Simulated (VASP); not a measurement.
# YPb3 (Pm-3m) in VASP: further runs

Runs on YPb3. Level: PBEsol. Tasks: single point.

All numbers are computed with VASP 6.6.1; they aren't measurements. Logs are shortened: lines on timing, memory, paths and dates and some standing lists are left out, and cuts for length are marked.

### 1 Starting point

Symmetry: Pm-3m, No. 221, cubic system. Conventional cell: a = 4.814 Å, b = 4.814 Å, c = 4.814 Å, α = 90.00°, β = 90.00°, γ = 90.00°. Y (site symmetry m-3m) has 12 Pb at 3.40 Å as nearest neighbours. Around Pb (site symmetry 4/mmm) lie 4 Y at 3.40 Å and 8 Pb at 3.40 Å.

### 2 Single point, PBEsol

INCAR reads:

```
PREC = Accurate
ENCUT = 520
EDIFF = 1E-7
ISMEAR = 0
SIGMA = 0.1
LREAL = False
LASPH = True
NELM = 100
ALGO = Normal
ISIF = 2
LWAVE = False
LCHARG = True
GGA = PS
LELF = True
LVHAR = True
NBANDS = 34
```

KPOINTS reads:

```
regular mesh
0
Gamma
  2 2 2
```

POSCAR reads:

```
YPb3
1.0
    4.8140000000      0.0000000000      0.0000000000
    0.0000000000      4.8140000000      0.0000000000
    0.0000000000      0.0000000000      4.8140000000
Y Pb
1 3
Direct
    0.0000000000      0.0000000000      0.0000000000
    0.0000000000      0.5000000000      0.5000000000
    0.5000000000      0.0000000000      0.5000000000
    0.5000000000      0.5000000000      0.0000000000
```

Potentials or basis: VASP PAW PBE potentials, release 64 (Y_sv, Pb_d).

Launch:

```sh
> cat potpaw_PBE.64/Y_sv/POTCAR potpaw_PBE.64/Pb_d/POTCAR > POTCAR
> mpirun -np 1 vasp_std > vasp.out
```

OUTCAR:

```text
PREC = Accurate
   ENCUT = 520
   EDIFF = 1E-7
   ISMEAR = 0
   LREAL = False
   LASPH = True
   NELM = 100
   ISIF = 2
   GGA = PS

 ion  position               nearest neighbor table
   1  0.000  0.000  0.000-   2 3.40   3 3.40   4 3.40   2 3.40   3 3.40   2 3.40   4 3.40   2 3.40
                             3 3.40   4 3.40   3 3.40   4 3.40
   2  0.000  0.500  0.500-   1 3.40   3 3.40   4 3.40   1 3.40   4 3.40   1 3.40   3 3.40   1 3.40
                             3 3.40   4 3.40   4 3.40   3 3.40
   3  0.500  0.000  0.500-   1 3.40   2 3.40   4 3.40   1 3.40   4 3.40   2 3.40   4 3.40   4 3.40
                             1 3.40   2 3.40   1 3.40   2 3.40
   4  0.500  0.500  0.000-   1 3.40   2 3.40   3 3.40   2 3.40   3 3.40   1 3.40   3 3.40   3 3.40
                             1 3.40   2 3.40   2 3.40   1 3.40

  LATTYP: Found a simple cubic cell.
 ALAT       =     4.8140000000

  Lattice vectors:

 A1 = (   4.8140000000,   0.0000000000,   0.0000000000)
 A2 = (   0.0000000000,   4.8140000000,   0.0000000000)
 A3 = (   0.0000000000,   0.0000000000,   4.8140000000)

Analysis of symmetry for initial positions (statically):
=====================================================================
 Subroutine PRICEL returns:
 Original cell was already a primitive cell.

 Routine SETGRP: Setting up the symmetry group for a
 simple cubic supercell.

 Subroutine GETGRP returns: Found 48 space group operations
 (whereof 48 operations were pure point group operations)
 out of a pool of 48 trial point group operations.

The static configuration has the point symmetry O_h .

Analysis of symmetry for dynamics (positions and initial velocities):
=====================================================================
 Subroutine PRICEL returns:
 Original cell was already a primitive cell.

 Routine SETGRP: Setting up the symmetry group for a
 simple cubic supercell.

 Subroutine GETGRP returns: Found 48 space group operations
 (whereof 48 operations were pure point group operations)
 out of a pool of 48 trial point group operations.

The dynamic configuration has the point symmetry O_h .

 Subroutine INISYM returns: Found 48 space group operations
 (whereof 48 operations are pure point group operations),
 and found     1 'primitive' translations

----------------------------------------------------------------------------------------

                                     Primitive cell

  volume of cell :     111.5625

  direct lattice vectors                    reciprocal lattice vectors
     4.814000000  0.000000000  0.000000000     0.207727462  0.000000000  0.000000000
     0.000000000  4.814000000  0.000000000     0.000000000  0.207727462  0.000000000
     0.000000000  0.000000000  4.814000000     0.000000000  0.000000000  0.207727462

  length of vectors
     4.814000000  4.814000000  4.814000000     0.207727462  0.207727462  0.207727462

  position of ions in fractional coordinates (direct lattice)
     0.000000000  0.000000000  0.000000000
     0.000000000  0.500000000  0.500000000
     0.500000000  0.000000000  0.500000000
     0.500000000  0.500000000  0.000000000

  ion indices of the primitive-cell ions
   primitive index   ion index
                 1           1
                 2           2
                 3           3
                 4           4

----------------------------------------------------------------------------------------

 KPOINTS: regular mesh

Automatic generation of k-mesh.
 Grid dimensions read from file:
 generate k-points for:    2    2    2

 Generating k-lattice:

  Cartesian coordinates                     Fractional coordinates (reciprocal lattice)
     0.103863731  0.000000000  0.000000000     0.500000000  0.000000000  0.000000000
     0.000000000  0.103863731  0.000000000     0.000000000  0.500000000  0.000000000
     0.000000000  0.000000000  0.103863731     0.000000000  0.000000000  0.500000000

  Length of vectors
     0.103863731  0.103863731  0.103863731

  Shift w.r.t. Gamma in fractional coordinates (k-lattice)
     0.000000000  0.000000000  0.000000000

 Subroutine IBZKPT returns following result:
 ===========================================

 Found      4 irreducible k-points:

 Following reciprocal coordinates:
            Coordinates               Weight
  0.000000  0.000000  0.000000      1.000000
  0.500000  0.000000  0.000000      3.000000
  0.500000  0.500000  0.000000      3.000000
  0.500000  0.500000  0.500000      1.000000
   k-points           NKPTS =      4   k-points in BZ     NKDIM =      4   number of bands    NBANDS=     34
   number of dos      NEDOS =    301   number of ions     NIONS =      4
   total plane-waves  NPLWV =  46656
   dimension x,y,z NGX =    36 NGY =   36 NGZ =   36
   dimension x,y,z NGXF=    72 NGYF=   72 NGZF=   72
   ions per type =               1   3
   NGX,Y,Z   is equivalent  to a cutoff of  12.43, 12.43, 12.43 a.u.
   NGXF,Y,Z  is equivalent  to a cutoff of  24.86, 24.86, 24.86 a.u.
 SYSTEM =  unknown system
   PREC   = accura    normal or accurate (medium, high low for compatibility)
   ISTART =      0    job   : 0-new  1-cont  2-samecut
   ICHARG =      2    charge: 1-file 2-atom 10-const
   ISPIN  =      1    spin polarized calculation?
   LNONCOLLINEAR =      F non collinear calculations
   LSORBIT =      F    spin-orbit coupling
   LASPH  =      T    aspherical Exc in radial PAW
   ENCUT  =  520.0 eV  38.22 Ry    6.18 a.u.   8.95  8.95  8.95*2*pi/ulx,y,z
   NELM   =    100;   NELMIN=  2; NELMDL= -5     # of ELM steps
   EDIFF  = 0.1E-06   stopping-criterion for ELM
   LREAL  =      F    real-space projection
   EDIFFG = 0.1E-05   stopping-criterion for IOM
   NSW    =      0    number of steps for IOM
   IBRION =     -1    ionic relax: 0-MD 1-quasi-New 2-CG
   NFREE  =      0    steps in history (QN), initial steepest desc. (CG)
   ISIF   =      2    stress and relaxation
   ISYM   =      2    0-nonsym 1-usesym 2-fastsym
   POTIM  = 0.5000    time-step for ionic-motion
   TEBEG  =    0.0;   TEEND  =   0.0 temperature during run
   PSTRESS=    0.0 pullay stress
   NELECT =      53.0000    total number of electrons
   NUPDOWN=      -1.0000    fix difference up-down
   EMIN   =  10.00;   EMAX   =-10.00  energy-range for DOS
   EFERMI =   0.00;   METHOD = LEGACY
   ISMEAR =     0;   SIGMA  =   0.10  broadening in eV -4-tet -1-fermi 0-gaus
   EFERMI_NEDOS =   21; number of points for ismear=-14 and -15
   IALGO  =     38    algorithm
   IMIX   =      4    mixing-type and parameters
     AMIX     =   0.40;   BMIX     =  1.00
     AMIX_MAG =   1.60;   BMIX_MAG =  1.00
  volume/ion in A,a.u.               =      27.89       188.22
  Fermi-wavevector in a.u.,A,eV,Ry     =   1.277401  2.413939 22.201364  1.631754
  Thomas-Fermi vector in A             =   2.410003
   LORBIT       =      0    0 simple, 1 ext, 2 COOP (PROOUT), +10 PAW based schemes
   GGA     = PS    functional components
   LHFCALC =     F    Hartree Fock is set to
   AEXX    =    0.0000 exact exchange contribution
   IVDW    =     0    specifies the selected vdW correction
   LEPSILON=     F    determine dielectric tensor
   LRPA    =     F    only Hartree local field effects (RPA)
 non-spin polarized calculation
 Gauss-broadening in eV      SIGMA  =   0.10
  energy-cutoff  :      520.00
  volume of cell :      111.56
 maximum number of plane-waves:      3016
 NGX is ok and might be reduce to    36
   NGX = 17   NGY = 17   NGZ = 17

 number of electron      53.0000032 magnetization

 Free energy of the ion-electron system (eV)
  ---------------------------------------------------
  ext. energy  EPLUGINS =         0.00000000
  ---------------------------------------------------
  free energy    TOTEN  =       -18.92846100 eV

  energy without entropy =      -18.90156501  energy(sigma->0) =      -18.91501301

 E-fermi :   7.2424     XC(G=0): -10.6006

 val. band max:        7.1742014806   @ k =   0.5000   0.0000   0.0000
 cond. band min:       7.4642495686   @ k =   0.5000   0.5000   0.0000
 fundamental gap:      0.2900480880
 Fermi energy:         7.2423679874

 k-point     1 :       0.0000    0.0000    0.0000
  band No.  band energies     occupation
      1     -36.1998      2.00000
      2     -16.2027      2.00000
      3     -16.2027      2.00000
      4     -16.2027      2.00000
      5      -9.9209      2.00000
      6      -9.9146      2.00000
[... 26 lines left out ...]
     33       9.1982      0.00000
     34       9.1982      0.00000

 k-point     2 :       0.5000    0.0000    0.0000
  band No.  band energies     occupation
      1     -36.1994      2.00000
      2     -16.2282      2.00000
      3     -16.2057      2.00000
      4     -16.2057      2.00000
      5      -9.8924      2.00000
      6      -9.7949      2.00000
[... 26 lines left out ...]
     33       9.7141      0.00000
     34      12.9198      0.00000

 k-point     3 :       0.5000    0.5000    0.0000
  band No.  band energies     occupation
      1     -36.1990      2.00000
      2     -16.2224      2.00000
      3     -16.2224      2.00000
      4     -16.2082      2.00000
      5      -9.7786      2.00000
      6      -9.7786      2.00000
[... 26 lines left out ...]
     33      12.3012      0.00000
     34      12.4367      0.00000

 k-point     4 :       0.5000    0.5000    0.5000
  band No.  band energies     occupation
      1     -36.1988      2.00000
      2     -16.2162      2.00000
      3     -16.2162      2.00000
      4     -16.2162      2.00000
      5      -9.8143      2.00000
      6      -9.8143      2.00000
[... 26 lines left out ...]
     33      13.1297      0.00000
     34      13.1364      0.00000

------------------------ aborting loop because EDIFF is reached ----------------------------------------

  FORCE on cell =-STRESS in cart. coord.  units (eV):
  Direction    XX          YY          ZZ          XY          YZ          ZX
  --------------------------------------------------------------------------------------
  -------------------------------------------------------------------------------------
  Total        0.9290402      0.9290402      0.9290402     -0.0000000     -0.0000000      0.0000000
  in kB       13.3421810     13.3421810     13.3421810     -0.0000000     -0.0000000      0.0000000
  external PRESSURE =      13.3421810 kB  Pullay stress =       0.0000000 kB

 VOLUME and BASIS-vectors are now :
 -----------------------------------------------------------------------------
  energy-cutoff  :      520.00
  volume of cell :      111.56
      direct lattice vectors                 reciprocal lattice vectors
     4.814000000  0.000000000  0.000000000     0.207727462  0.000000000  0.000000000
     0.000000000  4.814000000  0.000000000     0.000000000  0.207727462  0.000000000
     0.000000000  0.000000000  4.814000000     0.000000000  0.000000000  0.207727462

 POSITION                                       TOTAL-FORCE (eV/Angst)
 -----------------------------------------------------------------------------------
      0.00000      0.00000      0.00000         0.000000      0.000000      0.000000
      0.00000      2.40700      2.40700         0.000000      0.000000      0.000000
      2.40700      0.00000      2.40700         0.000000      0.000000      0.000000
      2.40700      2.40700      0.00000         0.000000      0.000000      0.000000
 -----------------------------------------------------------------------------------
    total drift:                                0.000000      0.000000      0.000000

  FREE ENERGIE OF THE ION-ELECTRON SYSTEM (eV)
  ---------------------------------------------------
  free  energy   TOTEN  =       -18.9284610043 eV

  energy  without entropy=      -18.9015650072  energy(sigma->0) =      -18.91501301
```

Run time: 14 s. Hardware: 1 thread of AMD EPYC 9R45 (Zen 5), shared host; peak memory 0.18 GiB.

Results:

| Quantity | Value |
| --- | --- |
| Free energy | -18.9285 eV |
| Pressure | 1.3 GPa |
| Band gap on the k mesh | none (metal or under the smearing width) |

Caveat: the k mesh is coarse (spacing up to 0.65 Å⁻¹), so the values aren't converged; the PAW data sets were made with another functional, which shifts forces and pressure a little.

[end of part 1 of 2]
